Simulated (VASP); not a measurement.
# LiLaSO (P4/nmm) in VASP: single point with PBEsol

Aim: the single point of LiLaSO with PBEsol.

Program: VASP 6.6.1. These are calculated values, not measurements. Logs are shortened: lines on timing, memory, paths and dates and some standing lists are left out, and cuts for length are marked.

## Step 1: The cell of the first run

Symmetry: P4/nmm, No. 129, tetragonal system. The conventional cell has a = 4.021 Å, b = 4.021 Å, c = 8.772 Å, α = 90.00°, β = 90.00°, γ = 90.00°. Within 3.2 Å of Li (site symmetry -4m2) lie 4 S at 2.46 Å and 4 Li at 2.84 Å. Within 3.1 Å of La (site symmetry 4mm) lie 4 O at 2.36 Å. Within 3.4 Å of S (site symmetry 4mm) lie 4 Li at 2.46 Å and 4 La at 3.33 Å. O (site symmetry -4m2) has 4 La at 2.36 Å and 4 O at 2.84 Å within 3.1 Å.

## Step 2: Single point, PBEsol

The input, INCAR:

```
SYSTEM = LiLaSO
ALGO = Normal
EDIFF = 1E-6
ENCUT = 750
GGA = PS
GGA_COMPAT = .FALSE.
ISIF = 2
ISMEAR = 0
LASPH = .TRUE.
LCHARG = .FALSE.
LMAXMIX = 6
LREAL = .FALSE.
LWAVE = .FALSE.
NBANDS = 36
NELM = 200
PREC = Accurate
SIGMA = 0.01
```

The input, KPOINTS:

```
k-points
0
G
  6 6 3
  0 0 0
```

The input, POSCAR:

```
LiLaSO
1.0
    4.0214120000      0.0000000000      0.0000000000
    0.0000000000      4.0214120000      0.0000000000
    0.0000000000      0.0000000000      8.7720940000
Li La S O
2 2 2 2
Direct
    0.5000000000      0.5000000000      0.5000000000
    0.0000000000      0.0000000000      0.5000000000
    0.0000000000      0.5000000000      0.8582170000
    0.5000000000      0.0000000000      0.1417830000
    0.5000000000      0.0000000000      0.6612380000
    0.0000000000      0.5000000000      0.3387620000
    0.0000000000      0.0000000000      0.0000000000
    0.5000000000      0.5000000000      0.0000000000
```

Potentials or basis: VASP PAW PBE potentials, release 64 (Li_sv, La, S, O).

Launch:

```sh
$ cat potpaw_PBE.64/Li_sv/POTCAR potpaw_PBE.64/La/POTCAR potpaw_PBE.64/S/POTCAR potpaw_PBE.64/O/POTCAR > POTCAR
$ mpirun -np 1 vasp_std > vasp.out
```

OUTCAR:

```text
SYSTEM = LiLaSO
   EDIFF = 1E-6
   ENCUT = 750
   GGA = PS
   ISIF = 2
   ISMEAR = 0
   LASPH = .TRUE.
   LREAL = .FALSE.
   NELM = 200
   PREC = Accurate

 ion  position               nearest neighbor table
   1  0.500  0.500  0.500-   5 2.46   6 2.46   5 2.46   6 2.46
   2  0.000  0.000  0.500-   5 2.46   6 2.46   6 2.46   5 2.46
   3  0.000  0.500  0.858-   7 2.36   8 2.36   7 2.36   8 2.36
   4  0.500  0.000  0.142-   7 2.36   8 2.36   8 2.36   7 2.36
   5  0.500  0.000  0.661-   1 2.46   2 2.46   1 2.46   2 2.46
   6  0.000  0.500  0.339-   1 2.46   2 2.46   2 2.46   1 2.46
   7  0.000  0.000  0.000-   3 2.36   4 2.36   3 2.36   4 2.36
   8  0.500  0.500  0.000-   3 2.36   4 2.36   4 2.36   3 2.36

  LATTYP: Found a simple tetragonal cell.
 ALAT       =     4.0214120000
 C/A-ratio  =     2.1813467508

  Lattice vectors:

 A1 = (   4.0214120000,   0.0000000000,   0.0000000000)
 A2 = (   0.0000000000,   4.0214120000,   0.0000000000)
 A3 = (   0.0000000000,   0.0000000000,   8.7720940000)

Analysis of symmetry for initial positions (statically):
=====================================================================
 Subroutine PRICEL returns:
 Original cell was already a primitive cell.

 Routine SETGRP: Setting up the symmetry group for a
 simple tetragonal supercell.

 Subroutine GETGRP returns: Found 16 space group operations
 (whereof  8 operations were pure point group operations)
 out of a pool of 16 trial point group operations.

The static configuration has the point symmetry D_2d.
 The point group associated with its full space group is D_4h.

Analysis of symmetry for dynamics (positions and initial velocities):
=====================================================================
 Subroutine PRICEL returns:
 Original cell was already a primitive cell.

 Routine SETGRP: Setting up the symmetry group for a
 simple tetragonal supercell.

 Subroutine GETGRP returns: Found 16 space group operations
 (whereof  8 operations were pure point group operations)
 out of a pool of 16 trial point group operations.

The dynamic configuration has the point symmetry D_2d.
 The point group associated with its full space group is D_4h.

 Subroutine INISYM returns: Found 16 space group operations
 (whereof  8 operations are pure point group operations),
 and found     1 'primitive' translations

[... 106 lines left out ...]
   NFREE  =      0    steps in history (QN), initial steepest desc. (CG)
   ISIF   =      2    stress and relaxation
   ISYM   =      2    0-nonsym 1-usesym 2-fastsym
   POTIM  = 0.5000    time-step for ionic-motion
   TEBEG  =    0.0;   TEEND  =   0.0 temperature during run
   PSTRESS=    0.0 pullay stress
   NELECT =      52.0000    total number of electrons
   NUPDOWN=      -1.0000    fix difference up-down
   EMIN   =  10.00;   EMAX   =-10.00  energy-range for DOS
   EFERMI =   0.00;   METHOD = LEGACY
   ISMEAR =     0;   SIGMA  =   0.01  broadening in eV -4-tet -1-fermi 0-gaus
   EFERMI_NEDOS =   21; number of points for ismear=-14 and -15
   IALGO  =     38    algorithm
   IMIX   =      4    mixing-type and parameters
     AMIX     =   0.40;   BMIX     =  1.00
     AMIX_MAG =   1.60;   BMIX_MAG =  1.00
  volume/ion in A,a.u.               =      17.73       119.66
  Fermi-wavevector in a.u.,A,eV,Ry     =   1.171626  2.214053 18.676831  1.372708
  Thomas-Fermi vector in A             =   2.308067
   LORBIT       =      0    0 simple, 1 ext, 2 COOP (PROOUT), +10 PAW based schemes
   GGA     = PS    functional components
   LHFCALC =     F    Hartree Fock is set to
   AEXX    =    0.0000 exact exchange contribution
   IVDW    =     0    specifies the selected vdW correction
   LEPSILON=     F    determine dielectric tensor
   LRPA    =     F    only Hartree local field effects (RPA)
 non-spin polarized calculation
 Gauss-broadening in eV      SIGMA  =   0.01
  energy-cutoff  :      750.00
  volume of cell :      141.86
 maximum number of plane-waves:      6704
 NGX is ok and might be reduce to    36
   NGX = 17   NGY = 17   NGZ = 39

 number of electron      51.9999992 magnetization

 Free energy of the ion-electron system (eV)
  ---------------------------------------------------
  ext. energy  EPLUGINS =         0.00000000
  ---------------------------------------------------
  free energy    TOTEN  =       -53.93113694 eV

  energy without entropy =      -53.93113694  energy(sigma->0) =      -53.93113694

 E-fermi :   4.6593     XC(G=0):  -9.8782

 val. band max:        4.5841414317   @ k =   0.0000   0.0000   0.0000
 cond. band min:       7.6412509463   @ k =   0.0000   0.0000   0.0000
 fundamental gap:      3.0571095146
 Fermi energy:         4.6593291571

 k-point     1 :       0.0000    0.0000    0.0000
  band No.  band energies     occupation
      1     -38.8557      2.00000
      2     -38.8241      2.00000
      3     -25.9808      2.00000
      4     -25.7604      2.00000
      5     -13.1443      2.00000
      6     -11.6935      2.00000
[... 769 lines left out ...]
     35       9.2355      0.00000
     36       9.2386      0.00000

------------------------ aborting loop because EDIFF is reached ----------------------------------------

  FORCE on cell =-STRESS in cart. coord.  units (eV):
  Direction    XX          YY          ZZ          XY          YZ          ZX
  --------------------------------------------------------------------------------------
  -------------------------------------------------------------------------------------
  Total       -2.7173625     -2.7173625     -2.3411891      0.0000000      0.0000000      0.0000000
  in kB      -30.6900604    -30.6900604    -26.4415348      0.0000000      0.0000000      0.0000000
  external PRESSURE =     -29.2738852 kB  Pullay stress =       0.0000000 kB

 VOLUME and BASIS-vectors are now :
 -----------------------------------------------------------------------------
  energy-cutoff  :      750.00
  volume of cell :      141.86
      direct lattice vectors                 reciprocal lattice vectors
     4.021412000  0.000000000  0.000000000     0.248668876  0.000000000  0.000000000
     0.000000000  4.021412000  0.000000000     0.000000000  0.248668876  0.000000000
     0.000000000  0.000000000  8.772094000     0.000000000  0.000000000  0.113997866

 POSITION                                       TOTAL-FORCE (eV/Angst)
 -----------------------------------------------------------------------------------
      2.01071      2.01071      4.38605         0.000000     -0.000000      0.000000
      0.00000      0.00000      4.38605         0.000000      0.000000      0.000000
      0.00000      2.01071      7.52836         0.000000     -0.000000      0.157570
      2.01071      0.00000      1.24373        -0.000000      0.000000     -0.157570
      2.01071      0.00000      5.80044         0.000000      0.000000      0.118000
      0.00000      2.01071      2.97165         0.000000     -0.000000     -0.118000
      0.00000      0.00000      0.00000         0.000000     -0.000000      0.000000
      2.01071      2.01071      0.00000         0.000000      0.000000      0.000000
 -----------------------------------------------------------------------------------
    total drift:                                0.000000      0.000000     -0.000000

  FREE ENERGIE OF THE ION-ELECTRON SYSTEM (eV)
  ---------------------------------------------------
  free  energy   TOTEN  =       -53.9311369406 eV

  energy  without entropy=      -53.9311369406  energy(sigma->0) =      -53.93113694
```

Run time: 5.4 min. Hardware: 1 thread of Intel Xeon 8481C, shared host; peak memory 0.43 GiB.

What came out:

- Free energy: -53.9311 eV
- Pressure: -2.9 GPa
- Largest force: 0.158 eV/Å
- Band gap on the k mesh: 3.06 eV

Forces in eV/Å, atoms in the order of the input:
```
Li   0.000  0.000  0.000
Li   0.000  0.000  0.000
La   0.000  0.000  0.158
La   0.000  0.000 -0.158
S    0.000  0.000  0.118
S    0.000  0.000 -0.118
O    0.000  0.000  0.000
O    0.000  0.000  0.000
```

Stress tensor (GPa, compression positive):
```
-3.07  0.00  0.00
 0.00 -3.07  0.00
 0.00  0.00 -2.64
```

Caveat: the PAW data sets were made with another functional, which shifts forces and pressure a little; spin-orbit coupling is left out, which moves the levels of the heavy elements. A k mesh can miss the band edges.
